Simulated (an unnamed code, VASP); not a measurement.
# Cross-check of GaN between VASP and the unnamed code, part 2 of 2

One calculation is typed for both programs; each brings its own data sets. How far apart do they land? The cell is taken from a series of runs on this material, whose earlier steps may have relaxed, scaled, displaced or heated it; both programs get it as it stands.

VASP 6.6.1 and the unnamed code.

So far: Starting point; the unnamed code: zone-centre phonons, PBE.

## (3) VASP: zone-centre phonons, PBE

Level of this step: PBE; plane waves and PAW (N, Ga_d) (VASP).

The same cell, functional and mesh now go to VASP, with its own data sets.

Lines of VASP's logs that name or quote its potential files are left out.

INCAR

```
SYSTEM = GaN
PREC = Accurate
ENCUT = 600
EDIFF = 1E-08
NELM = 120
ISMEAR = 0
SIGMA = 0.01
LREAL = .FALSE.
ALGO = Normal
GGA = PE
NBANDS = 15
LORBIT = 11
LWAVE = .FALSE.
LCHARG = .FALSE.
ISIF = 2
IBRION = 8
LEPSILON = .TRUE.
LASPH = .TRUE.
GGA_COMPAT = .FALSE.
EFERMI = MIDGAP
KPAR = 2
```

POSCAR

```
GaN
1.0
    0.0000000000      2.2744141129      2.2744141129
    2.2744141129      0.0000000000      2.2744141129
    2.2744141129      2.2744141129      0.0000000000
N Ga
1 1
Direct
    0.2500000000      0.2500000000      0.2500000000
    0.0000000000      0.0000000000      0.0000000000
```

KPOINTS

```
Automatic mesh
0
Gamma
16 16 16
0 0 0
```

PAW data sets: N and Ga_d (PBE family, release 64).

On the command line:

```bash
$ mpirun -np 2 vasp_std
```

Numbers of over 12 decimals in the logs are rounded to 6 here.

The program printed:

```text
[banner, memory and clock lines left out]
running    2 mpi-ranks, on    1 nodes
 distrk:  each k-point on    1 cores,    2 groups
 distr:  one band on    1 cores,    1 groups

 POSCAR found type information on POSCAR N Ga
 POSCAR found :  2 types and       2 ions
 LDA part: xc-table for (Slater+PW92), standard interpolation
 POSCAR, INCAR and KPOINTS ok, starting setup
 FFT: planning ... GRIDC
 FFT: planning ... GRID_SOFT
 FFT: planning ... GRID
 WAVECAR not read
 entering main loop
       N       E                     dE             d eps       ncg     rms          rms(c)
DAV:   1     0.905472743596E+02    0.90547E+02   -0.10280E+04  4857   0.234E+03
DAV:   2    -0.699112798453E+01   -0.97538E+02   -0.90533E+02  4966   0.364E+02
DAV:   3    -0.140158952575E+02   -0.70248E+01   -0.69872E+01  4896   0.834E+01
DAV:   4    -0.141113722977E+02   -0.95477E-01   -0.95444E-01  5590   0.106E+01
DAV:   5    -0.141126049675E+02   -0.12327E-02   -0.12327E-02  5107   0.107E+00    0.761E+00
DAV:   6    -0.121560511920E+02    0.19566E+01   -0.52264E+00  6568   0.420E+01    0.268E+00
DAV:   7    -0.121624220368E+02   -0.63708E-02   -0.32187E-01  4833   0.720E+00    0.174E+00
DAV:   8    -0.121592840528E+02    0.31380E-02   -0.66190E-02  4812   0.364E+00    0.803E-01
DAV:   9    -0.121548331292E+02    0.44509E-02   -0.16050E-02  6623   0.299E+00    0.209E-01
DAV:  10    -0.121552015081E+02   -0.36838E-03   -0.15399E-03  4985   0.574E-01    0.971E-02
DAV:  11    -0.121551244183E+02    0.77090E-04   -0.27513E-04  6441   0.281E-01    0.910E-03
DAV:  12    -0.121551308334E+02   -0.64151E-05   -0.28698E-05  5026   0.661E-02    0.823E-03
DAV:  13    -0.121551307017E+02    0.13173E-06   -0.14638E-06  5695   0.126E-02    0.202E-03
DAV:  14    -0.121551306411E+02    0.60530E-07   -0.64753E-08  5743   0.285E-03    0.628E-04
DAV:  15    -0.121551306365E+02    0.46198E-08   -0.38963E-09  4100   0.619E-04
   1 F= -.12155131E+02 E0= -.12155131E+02  d E =0.000000E+00
 Linear response reoptimize wavefunctions to high precision
DAV:   1    -0.121551306454E+02   -0.88926E-08   -0.39486E-10  3533   0.312E-04
DAV:   2    -0.121551306454E+02   -0.90949E-11   -0.13733E-10  2868   0.130E-04
 Linear response G [H, r] |phi>, progress :
  Direction:   1
       N       E                     dE             d eps       ncg     rms
 LRF_COMMUTATOR internal error: the vector H(1)-e(1) S(1) |phi(0)> is not orthog
 onal to |phi(0)> (1.027240434294443E-004,-1.714774156003074E-015)
 LRF_COMMUTATOR internal error: the vector H(1)-e(1) S(1) |phi(0)> is not orthog
 onal to |phi(0)> (-1.001594050670934E-004,2.775557561562891E-016)
 LRF_COMMUTATOR internal error: the vector H(1)-e(1) S(1) |phi(0)> is not orthog
 onal to |phi(0)> (1.007993193575152E-004,-6.470518565393490E-015)
 LRF_COMMUTATOR internal error: the vector H(1)-e(1) S(1) |phi(0)> is not orthog
 onal to |phi(0)> (1.081657590350886E-004,-8.944234242136417E-015)
RMM:   1    -0.443450980204E+02   -0.44345E+02    0.13090E+01  5267   0.264E+02
 LRF_COMMUTATOR internal error: the vector H(1)-e(1) S(1) |phi(0)> is not orthog
 onal to |phi(0)> (1.027240434294443E-004,-1.714774156003074E-015)
 LRF_COMMUTATOR internal error: the vector H(1)-e(1) S(1) |phi(0)> is not orthog
 onal to |phi(0)> (-1.001594050670934E-004,2.775557561562891E-016)
 LRF_COMMUTATOR internal error: the vector H(1)-e(1) S(1) |phi(0)> is not orthog
 onal to |phi(0)> (1.007993193575152E-004,-6.470518565393490E-015)
 LRF_COMMUTATOR internal error: the vector H(1)-e(1) S(1) |phi(0)> is not orthog
 onal to |phi(0)> (1.081657590350886E-004,-8.944234242136417E-015)
RMM:   2    -0.481669630984E+02   -0.38219E+01   -0.78290E+01  8584   0.580E+01
 LRF_COMMUTATOR internal error: the vector H(1)-e(1) S(1) |phi(0)> is not orthog
 onal to |phi(0)> (1.027240434294443E-004,-1.714774156003074E-015)
 LRF_COMMUTATOR internal error: the vector H(1)-e(1) S(1) |phi(0)> is not orthog
 onal to |phi(0)> (-1.001594050670934E-004,2.775557561562891E-016)
 LRF_COMMUTATOR internal error: the vector H(1)-e(1) S(1) |phi(0)> is not orthog
 onal to |phi(0)> (1.007993193575152E-004,-6.470518565393490E-015)
 LRF_COMMUTATOR internal error: the vector H(1)-e(1) S(1) |phi(0)> is not orthog
 onal to |phi(0)> (1.081657590350886E-004,-8.944234242136417E-015)
RMM:   3    -0.491056780280E+02   -0.93871E+00   -0.38194E+00  8807   0.156E+01
RMM:   4    -0.490625165301E+02    0.43161E-01   -0.50023E-03  9527   0.342E+00
RMM:   5    -0.490803565703E+02   -0.17840E-01   -0.15477E-02  9711   0.730E-01
RMM:   6    -0.490795564082E+02    0.80016E-03    0.78226E-04  9749   0.216E-01
RMM:   7    -0.490797495570E+02   -0.19315E-03   -0.32473E-04  9897   0.675E-02
RMM:   8    -0.490796205825E+02    0.12897E-03    0.10708E-03  9937   0.221E-02
RMM:   9    -0.490797254569E+02   -0.10487E-03    0.32485E-05  9861   0.843E-03
RMM:  10    -0.490797128323E+02    0.12625E-04    0.15865E-04  9489   0.395E-03
RMM:  11    -0.490797313615E+02   -0.18529E-04   -0.25861E-05  8722   0.251E-03
[...]
RMM:   5    -0.391497154991E+00   -0.18227E-05   -0.10404E-05  9305   0.250E-02
RMM:   6    -0.391497248555E+00   -0.93564E-07   -0.77377E-07  9411   0.791E-03
RMM:   7    -0.391497287755E+00   -0.39199E-07   -0.17038E-07  9293   0.261E-03
RMM:   8    -0.391497282723E+00    0.50318E-08    0.55094E-09  8655   0.936E-04
[...]
RMM:   9    -0.359456132212E+00   -0.17576E-04   -0.34028E-07 39946   0.115E-03    0.154E-04
RMM:  10    -0.359455094359E+00    0.10379E-05   -0.47784E-08 38985   0.479E-04    0.671E-05
RMM:  11    -0.359453652988E+00    0.14414E-05    0.50228E-08 35300   0.160E-04    0.170E-05
RMM:  12    -0.359453782297E+00   -0.12931E-06    0.17369E-08 19514   0.759E-05    0.441E-06
 change of polarisation eV/A/(eV/A) component  1 :     0.664     0.119     0.065
 dielectric tensor                  component  1 :     6.104     0.911     0.502
 Linear response to external field, progress :
  Direction:   2
       N       E                     dE             d eps       ncg     rms          rms(c)
RMM:   1    -0.533454247586E-01   -0.53345E-01    0.17019E+00 20151   0.734E+00
RMM:   2    -0.338893437149E+00   -0.28555E+00   -0.32626E-02 38422   0.154E+00    0.904E-01
RMM:   3    -0.338680807964E+00    0.21263E-03   -0.46872E-03 38166   0.564E-01    0.535E-01
RMM:   4    -0.358217558023E+00   -0.19537E-01   -0.40474E-03 37670   0.577E-01    0.419E-02
RMM:   5    -0.358488889291E+00   -0.27133E-03   -0.23104E-04 39344   0.126E-01    0.320E-02
RMM:   6    -0.359247952060E+00   -0.75906E-03   -0.51740E-05 36169   0.497E-02    0.576E-03
RMM:   7    -0.359455468749E+00   -0.20752E-03   -0.40274E-06 40388   0.132E-02    0.230E-03
RMM:   8    -0.359438002314E+00    0.17466E-04   -0.59224E-07 38578   0.433E-03    0.457E-04
RMM:   9    -0.359455356584E+00   -0.17354E-04   -0.18290E-07 39967   0.115E-03    0.156E-04
RMM:  10    -0.359454471389E+00    0.88519E-06   -0.47753E-08 38948   0.484E-04    0.689E-05
RMM:  11    -0.359453020709E+00    0.14507E-05    0.67500E-08 35313   0.160E-04    0.179E-05
RMM:  12    -0.359453090955E+00   -0.70246E-07    0.50108E-08 21284   0.787E-05    0.490E-06
 change of polarisation eV/A/(eV/A) component  2 :     0.085     0.664     0.069
 dielectric tensor                  component  2 :     0.653     6.104     0.528
 Linear response to external field, progress :
  Direction:   3
       N       E                     dE             d eps       ncg     rms          rms(c)
RMM:   1    -0.535991591967E-01   -0.53599E-01    0.16993E+00 20149   0.734E+00
RMM:   2    -0.338894966920E+00   -0.28530E+00   -0.32649E-02 38412   0.154E+00    0.905E-01
RMM:   3    -0.338681142780E+00    0.21382E-03   -0.46786E-03 38158   0.563E-01    0.535E-01
RMM:   4    -0.358216641404E+00   -0.19535E-01   -0.40410E-03 37677   0.577E-01    0.419E-02
RMM:   5    -0.358488631302E+00   -0.27199E-03   -0.22750E-04 39323   0.126E-01    0.320E-02
RMM:   6    -0.359248825821E+00   -0.76019E-03   -0.51171E-05 36183   0.497E-02    0.577E-03
RMM:   7    -0.359455435648E+00   -0.20661E-03   -0.38645E-06 40391   0.132E-02    0.230E-03
RMM:   8    -0.359438416787E+00    0.17019E-04   -0.55289E-07 38572   0.433E-03    0.447E-04
RMM:   9    -0.359455187442E+00   -0.16771E-04   -0.19920E-07 39984   0.115E-03    0.162E-04
RMM:  10    -0.359454844597E+00    0.34284E-06   -0.71579E-08 38894   0.495E-04    0.715E-05
RMM:  11    -0.359453315739E+00    0.15289E-05    0.48009E-08 35465   0.162E-04    0.196E-05
RMM:  12    -0.359453349993E+00   -0.34254E-07    0.25740E-08 23518   0.819E-05    0.544E-06
 change of polarisation eV/A/(eV/A) component  3 :     0.070     0.114     0.664
 dielectric tensor                  component  3 :     0.539     0.875     6.104
 Linear response DOF=           2
 Linear response progress:
  Degree of freedom:   1/  2
       N       E                     dE             d eps       ncg     rms          rms(c)
RMM:   1    -0.235398491009E+00   -0.23540E+00    0.13715E-01 43930   0.386E+00
RMM:   2    -0.230074885443E+00    0.53236E-02   -0.86465E-03 32967   0.102E+00    0.134E-01
RMM:   3    -0.231273994407E+00   -0.11991E-02   -0.13017E-03 36427   0.313E-01    0.677E-02
RMM:   4    -0.232636300592E+00   -0.13623E-02   -0.32004E-04 35270   0.132E-01    0.188E-02
RMM:   5    -0.232781596536E+00   -0.14530E-03   -0.15850E-05 37528   0.395E-02    0.396E-03
RMM:   6    -0.232698999985E+00    0.82597E-04   -0.11105E-06 35481   0.101E-02    0.166E-03
RMM:   7    -0.232674519479E+00    0.24481E-04   -0.14122E-07 37268   0.308E-03    0.875E-05
RMM:   8    -0.232676114210E+00   -0.15947E-05   -0.29762E-08 36690   0.738E-04    0.436E-05
RMM:   9    -0.232675762706E+00    0.35150E-06   -0.20849E-08 37174   0.269E-04    0.604E-06
RMM:  10    -0.232675704366E+00    0.58340E-07   -0.19958E-08 37566   0.123E-04    0.367E-06
RMM:  11    -0.232675744754E+00   -0.40388E-07   -0.20543E-08 37480   0.809E-05    0.621E-07
RMM:  12    -0.232675753769E+00   -0.90144E-08   -0.19991E-08 34871   0.680E-05    0.407E-07
 first order change of Fermi-energy   0.69965E+00
 force on displaced ion       1 direction 1 : -11.287   0.000   0.000
 Born effective charge ion    1 direction 1 :  -2.681   0.000   0.000
 Linear response progress:
  Degree of freedom:   2/  2
       N       E                     dE             d eps       ncg     rms          rms(c)
RMM:   1    -0.160805927433E+00   -0.16081E+00    0.21280E-01 23786   0.870E+00
RMM:   2    -0.159184009248E+00    0.16219E-02   -0.31540E-02 36406   0.165E+00    0.525E-02
RMM:   3    -0.159344690962E+00   -0.16068E-03   -0.23161E-03 37023   0.397E-01    0.325E-02
RMM:   4    -0.158932331154E+00    0.41236E-03   -0.18625E-04 38614   0.121E-01    0.347E-03
RMM:   5    -0.158937198851E+00   -0.48677E-05    0.15050E-05 40219   0.357E-02    0.217E-03
RMM:   6    -0.158942469728E+00   -0.52709E-05    0.15785E-05 39201   0.122E-02    0.387E-04
RMM:   7    -0.158943707742E+00   -0.12380E-05    0.89762E-06 40887   0.430E-03    0.328E-04
RMM:   8    -0.158945566506E+00   -0.18588E-05    0.49038E-06 38754   0.172E-03    0.482E-05
RMM:   9    -0.158945872680E+00   -0.30617E-06    0.26827E-06 40821   0.679E-04    0.179E-05
RMM:  10    -0.158946073634E+00   -0.20095E-06    0.16067E-06 40213   0.321E-04    0.348E-06
RMM:  11    -0.158946163024E+00   -0.89391E-07    0.78965E-07 40396   0.177E-04    0.282E-06
RMM:  12    -0.158946157321E+00    0.57038E-08    0.72484E-07 39696   0.126E-04    0.819E-07
RMM:  13    -0.158946209878E+00   -0.52557E-07    0.18444E-07 38873   0.104E-04    0.538E-07
RMM:  14    -0.158946198587E+00    0.11291E-07    0.29406E-07 33951   0.944E-05    0.987E-08
 first order change of Fermi-energy  -0.69935E+00
 force on displaced ion       2 direction 1 : -11.279  -0.000  -0.000
 Born effective charge ion    2 direction 1 :   2.681   0.000   0.000
 Born effective charges drift removed
 Linear response finished
```

Parts of OUTCAR (step 3):

```text
ion  position               nearest neighbor table
   1  0.250  0.250  0.250-   2 1.97   2 1.97   2 1.97   2 1.97
   2  0.000  0.000  0.000-   1 1.97   1 1.97   1 1.97   1 1.97

  LATTYP: Found a face centered cubic cell.
 ALAT       =     4.5488282258

 Subroutine GETGRP returns: Found 24 space group operations
 (whereof 24 operations were pure point group operations)

The static configuration has the point symmetry T_d .

 Found    145 irreducible k-points:

   k-points           NKPTS =    145   k-points in BZ     NKDIM =    145   number of bands    NBANDS=     15

   dimension x,y,z NGX =    28 NGY =   28 NGZ =   28
   dimension x,y,z NGXF=    56 NGYF=   56 NGZF=   56

   ENCUT  =  600.0 eV  44.10 Ry    6.64 a.u.   6.42  6.42  6.42*2*pi/ulx,y,z

   NELECT =      18.0000    total number of electrons

 k-points in reciprocal lattice and weights: Automatic mesh
   0.00000000  0.00000000  0.00000000       0.000
   0.06250000  0.00000000  0.00000000       0.002
   0.12500000  0.00000000  0.00000000       0.002
   0.18750000  0.00000000  0.00000000       0.002
   0.25000000  0.00000000  0.00000000       0.002
   0.31250000  0.00000000  0.00000000       0.002
   0.37500000  0.00000000  0.00000000       0.002
   0.43750000  0.00000000  0.00000000       0.002
   0.50000000  0.00000000  0.00000000       0.001
[...]
-0.31250000  0.50000000  0.18750000       0.003
  -0.25000000  0.50000000  0.25000000       0.001

 average (electrostatic) potential at core
       1 -62.3666       2 -63.8254

  Total       -0.0131721     -0.0131721     -0.0131721      0.0000000      0.0000000      0.0000000
  in kB       -0.8968622     -0.8968622     -0.8968622      0.0000000      0.0000000      0.0000000
  external PRESSURE =      -0.8968622 kB  Pullay stress =       0.0000000 kB

  energy-cutoff  :      600.00
  volume of cell :       23.53
      direct lattice vectors                 reciprocal lattice vectors
     0.000000000  2.274414113  2.274414113    -0.219836835  0.219836835  0.219836835
     2.274414113  0.000000000  2.274414113     0.219836835 -0.219836835  0.219836835
     2.274414113  2.274414113  0.000000000     0.219836835  0.219836835 -0.219836835

 POSITION                                       TOTAL-FORCE (eV/Angst)
 -----------------------------------------------------------------------------------
      1.13721      1.13721      1.13721        -0.000000     -0.000000     -0.000000
      0.00000      0.00000      0.00000         0.000000      0.000000      0.000000
 -----------------------------------------------------------------------------------
    total drift:                                0.000000      0.000000      0.000000

 MACROSCOPIC STATIC DIELECTRIC TENSOR (including local field effects in DFT)
 ------------------------------------------------------
           6.104131    -0.000000     0.000000
           0.000000     6.104131     0.000000
           0.000000    -0.000000     6.104131
 ------------------------------------------------------

 PIEZOELECTRIC TENSOR (including local field effects)  for field in x, y, z        (C/m^2)
          XX          YY          ZZ          XY          YZ          ZX
  --------------------------------------------------------------------------------
  x     0.00000    -0.00000     0.00000     0.00000    -1.03500     0.00000
  y     0.00000     0.00000    -0.00000     0.00000     0.00000    -1.03500
  z    -0.00000     0.00000    -0.00000    -1.03500     0.00000     0.00000

 BORN EFFECTIVE CHARGES (including local field effects) (in |e|, cummulative output)
 ---------------------------------------------------------------------------------
 ion    1
    1    -2.68113     0.00000    -0.00000
    2     0.00000    -2.68113     0.00000
    3     0.00000     0.00000    -2.68113
 ion    2
    1     2.68113    -0.00000     0.00000
    2     0.00000     2.68113    -0.00000
    3     0.00000    -0.00000     2.68113

 Eigenvectors and eigenvalues of the dynamical matrix
 ----------------------------------------------------

   1 f  =   15.380273 THz    96.637105 2PiTHz  513.030682 cm-1    63.607669 meV
             X         Y         Z           dx          dy          dz
      1.137207  1.137207  1.137207     0.912615   -0.000000    0.000000
      0.000000  0.000000  0.000000    -0.408821    0.000000    0.000000

   2 f  =   15.380273 THz    96.637105 2PiTHz  513.030682 cm-1    63.607669 meV
             X         Y         Z           dx          dy          dz
      1.137207  1.137207  1.137207     0.000000    0.912615    0.000000
      0.000000  0.000000  0.000000     0.000000   -0.408821    0.000000

   3 f  =   15.380273 THz    96.637105 2PiTHz  513.030682 cm-1    63.607669 meV
             X         Y         Z           dx          dy          dz
      1.137207  1.137207  1.137207     0.000000    0.000000   -0.912615
      0.000000  0.000000  0.000000     0.000000    0.000000    0.408821

   4 f/i=    0.001933 THz     0.012148 2PiTHz    0.064491 cm-1     0.007996 meV
             X         Y         Z           dx          dy          dz
      1.137207  1.137207  1.137207    -0.360316   -0.192551    0.015199
      0.000000  0.000000  0.000000    -0.804337   -0.429833    0.033928

   5 f/i=    0.001933 THz     0.012148 2PiTHz    0.064491 cm-1     0.007996 meV
             X         Y         Z           dx          dy          dz
      1.137207  1.137207  1.137207     0.189042   -0.344961    0.111352
      0.000000  0.000000  0.000000     0.422001   -0.770060    0.248572

   6 f/i=    0.001933 THz     0.012148 2PiTHz    0.064491 cm-1     0.007996 meV
             X         Y         Z           dx          dy          dz
      1.137207  1.137207  1.137207    -0.039621    0.105169    0.393070
      0.000000  0.000000  0.000000    -0.088447    0.234769    0.877455

 MACROSCOPIC STATIC DIELECTRIC TENSOR IONIC CONTRIBUTION
 ------------------------------------------------------
           4.899463     0.000000    -0.000000
           0.000000     4.899463     0.000000
          -0.000000     0.000000     4.899463
 ------------------------------------------------------

 ELASTIC MODULI CONTR FROM IONIC RELAXATION (kBar)
 Direction    XX          YY          ZZ          XY          YZ          ZX
 --------------------------------------------------------------------------------
 XX          -0.0000      0.0000      0.0000     -0.0000      0.0000      0.0000
 YY           0.0000     -0.0000      0.0000     -0.0000     -0.0000     -0.0000
 ZZ           0.0000      0.0000     -0.0000      0.0000     -0.0000      0.0000
 XY          -0.0000     -0.0000      0.0000   -273.7878     -0.0000     -0.0000
 YZ           0.0000     -0.0000     -0.0000     -0.0000   -273.7878     -0.0000
 ZX           0.0000     -0.0000      0.0000     -0.0000     -0.0000   -273.7878
 --------------------------------------------------------------------------------

 PIEZOELECTRIC TENSOR IONIC CONTR  for field in x, y, z        (C/m^2)
          XX          YY          ZZ          XY          YZ          ZX
  --------------------------------------------------------------------------------
  x    -0.00000     0.00000     0.00000     0.00000     1.08982     0.00000
  y    -0.00000     0.00000    -0.00000     0.00000     0.00000     1.08982
  z     0.00000     0.00000    -0.00000     1.08982    -0.00000     0.00000
```

## (4) Differences

Known differences besides the potentials themselves: fixed occupations in the unnamed code, narrow Gaussian smearing in VASP; VASP's response is taken on the typed mesh, the unnamed code refines its own for the field response alone; the cutoff is 420 eV in the unnamed code and 600 eV in VASP; VASP's log repeats an internal error in its field response. Total energies have different zeros and are not compared.

Both answers:

```csv
quantity,unnamed code,VASP,difference
ε∞ xx,6.14,6.10,+0.66 %
ε∞ yy,6.14,6.10,+0.66 %
ε∞ zz,6.14,6.10,+0.66 %
Born charge of N1 (mean of the diagonal) (e),-2.69,-2.68,0.00
Born charge of Ga2 (mean of the diagonal) (e),2.69,2.68,0.00
optical mode 1 to 3 (cm⁻¹),516.0,513.0,+0.58 %
```

Modes are paired by rising frequency, not by their patterns, so a pair may set unlike modes beside each other; they are those without the splitting of longitudinal modes.

## (5) Summary of results

| Quantity | Value |
| --- | --- |
| r.m.s. difference of the optical zone-centre modes, each program's sorted by frequency (zone-centre phonons, PBE) | 3.0 cm⁻¹ |
| difference in ε∞ xx (zone-centre phonons, PBE) | +0.7 % |

**Reading.** The r.m.s. difference of the optical zone-centre modes, each program's sorted by frequency is 3.0 cm⁻¹ (zone-centre phonons, PBE). Among the rows given in per cent, the largest difference of the zone-centre phonons, PBE pair is in ε∞ xx, +0.7 %. How closely two codes agree says nothing of how well the functional describes the real material.

[Lines on the potential files, build, host, timing and source positions are cut from VASP's logs without a mark.]

[Logs are printed without paths, hosts, clocks, repeated set-up lines and the standing remarks that a program may print on its own settings, such as how far it seeks lower states.]

[Hosts, paths, dates, database ids (printed as entryN), source tags and the programs' standing remarks are cut or masked in the printed files.]

[VASP runs that did not converge can be left out without a line of their own.]
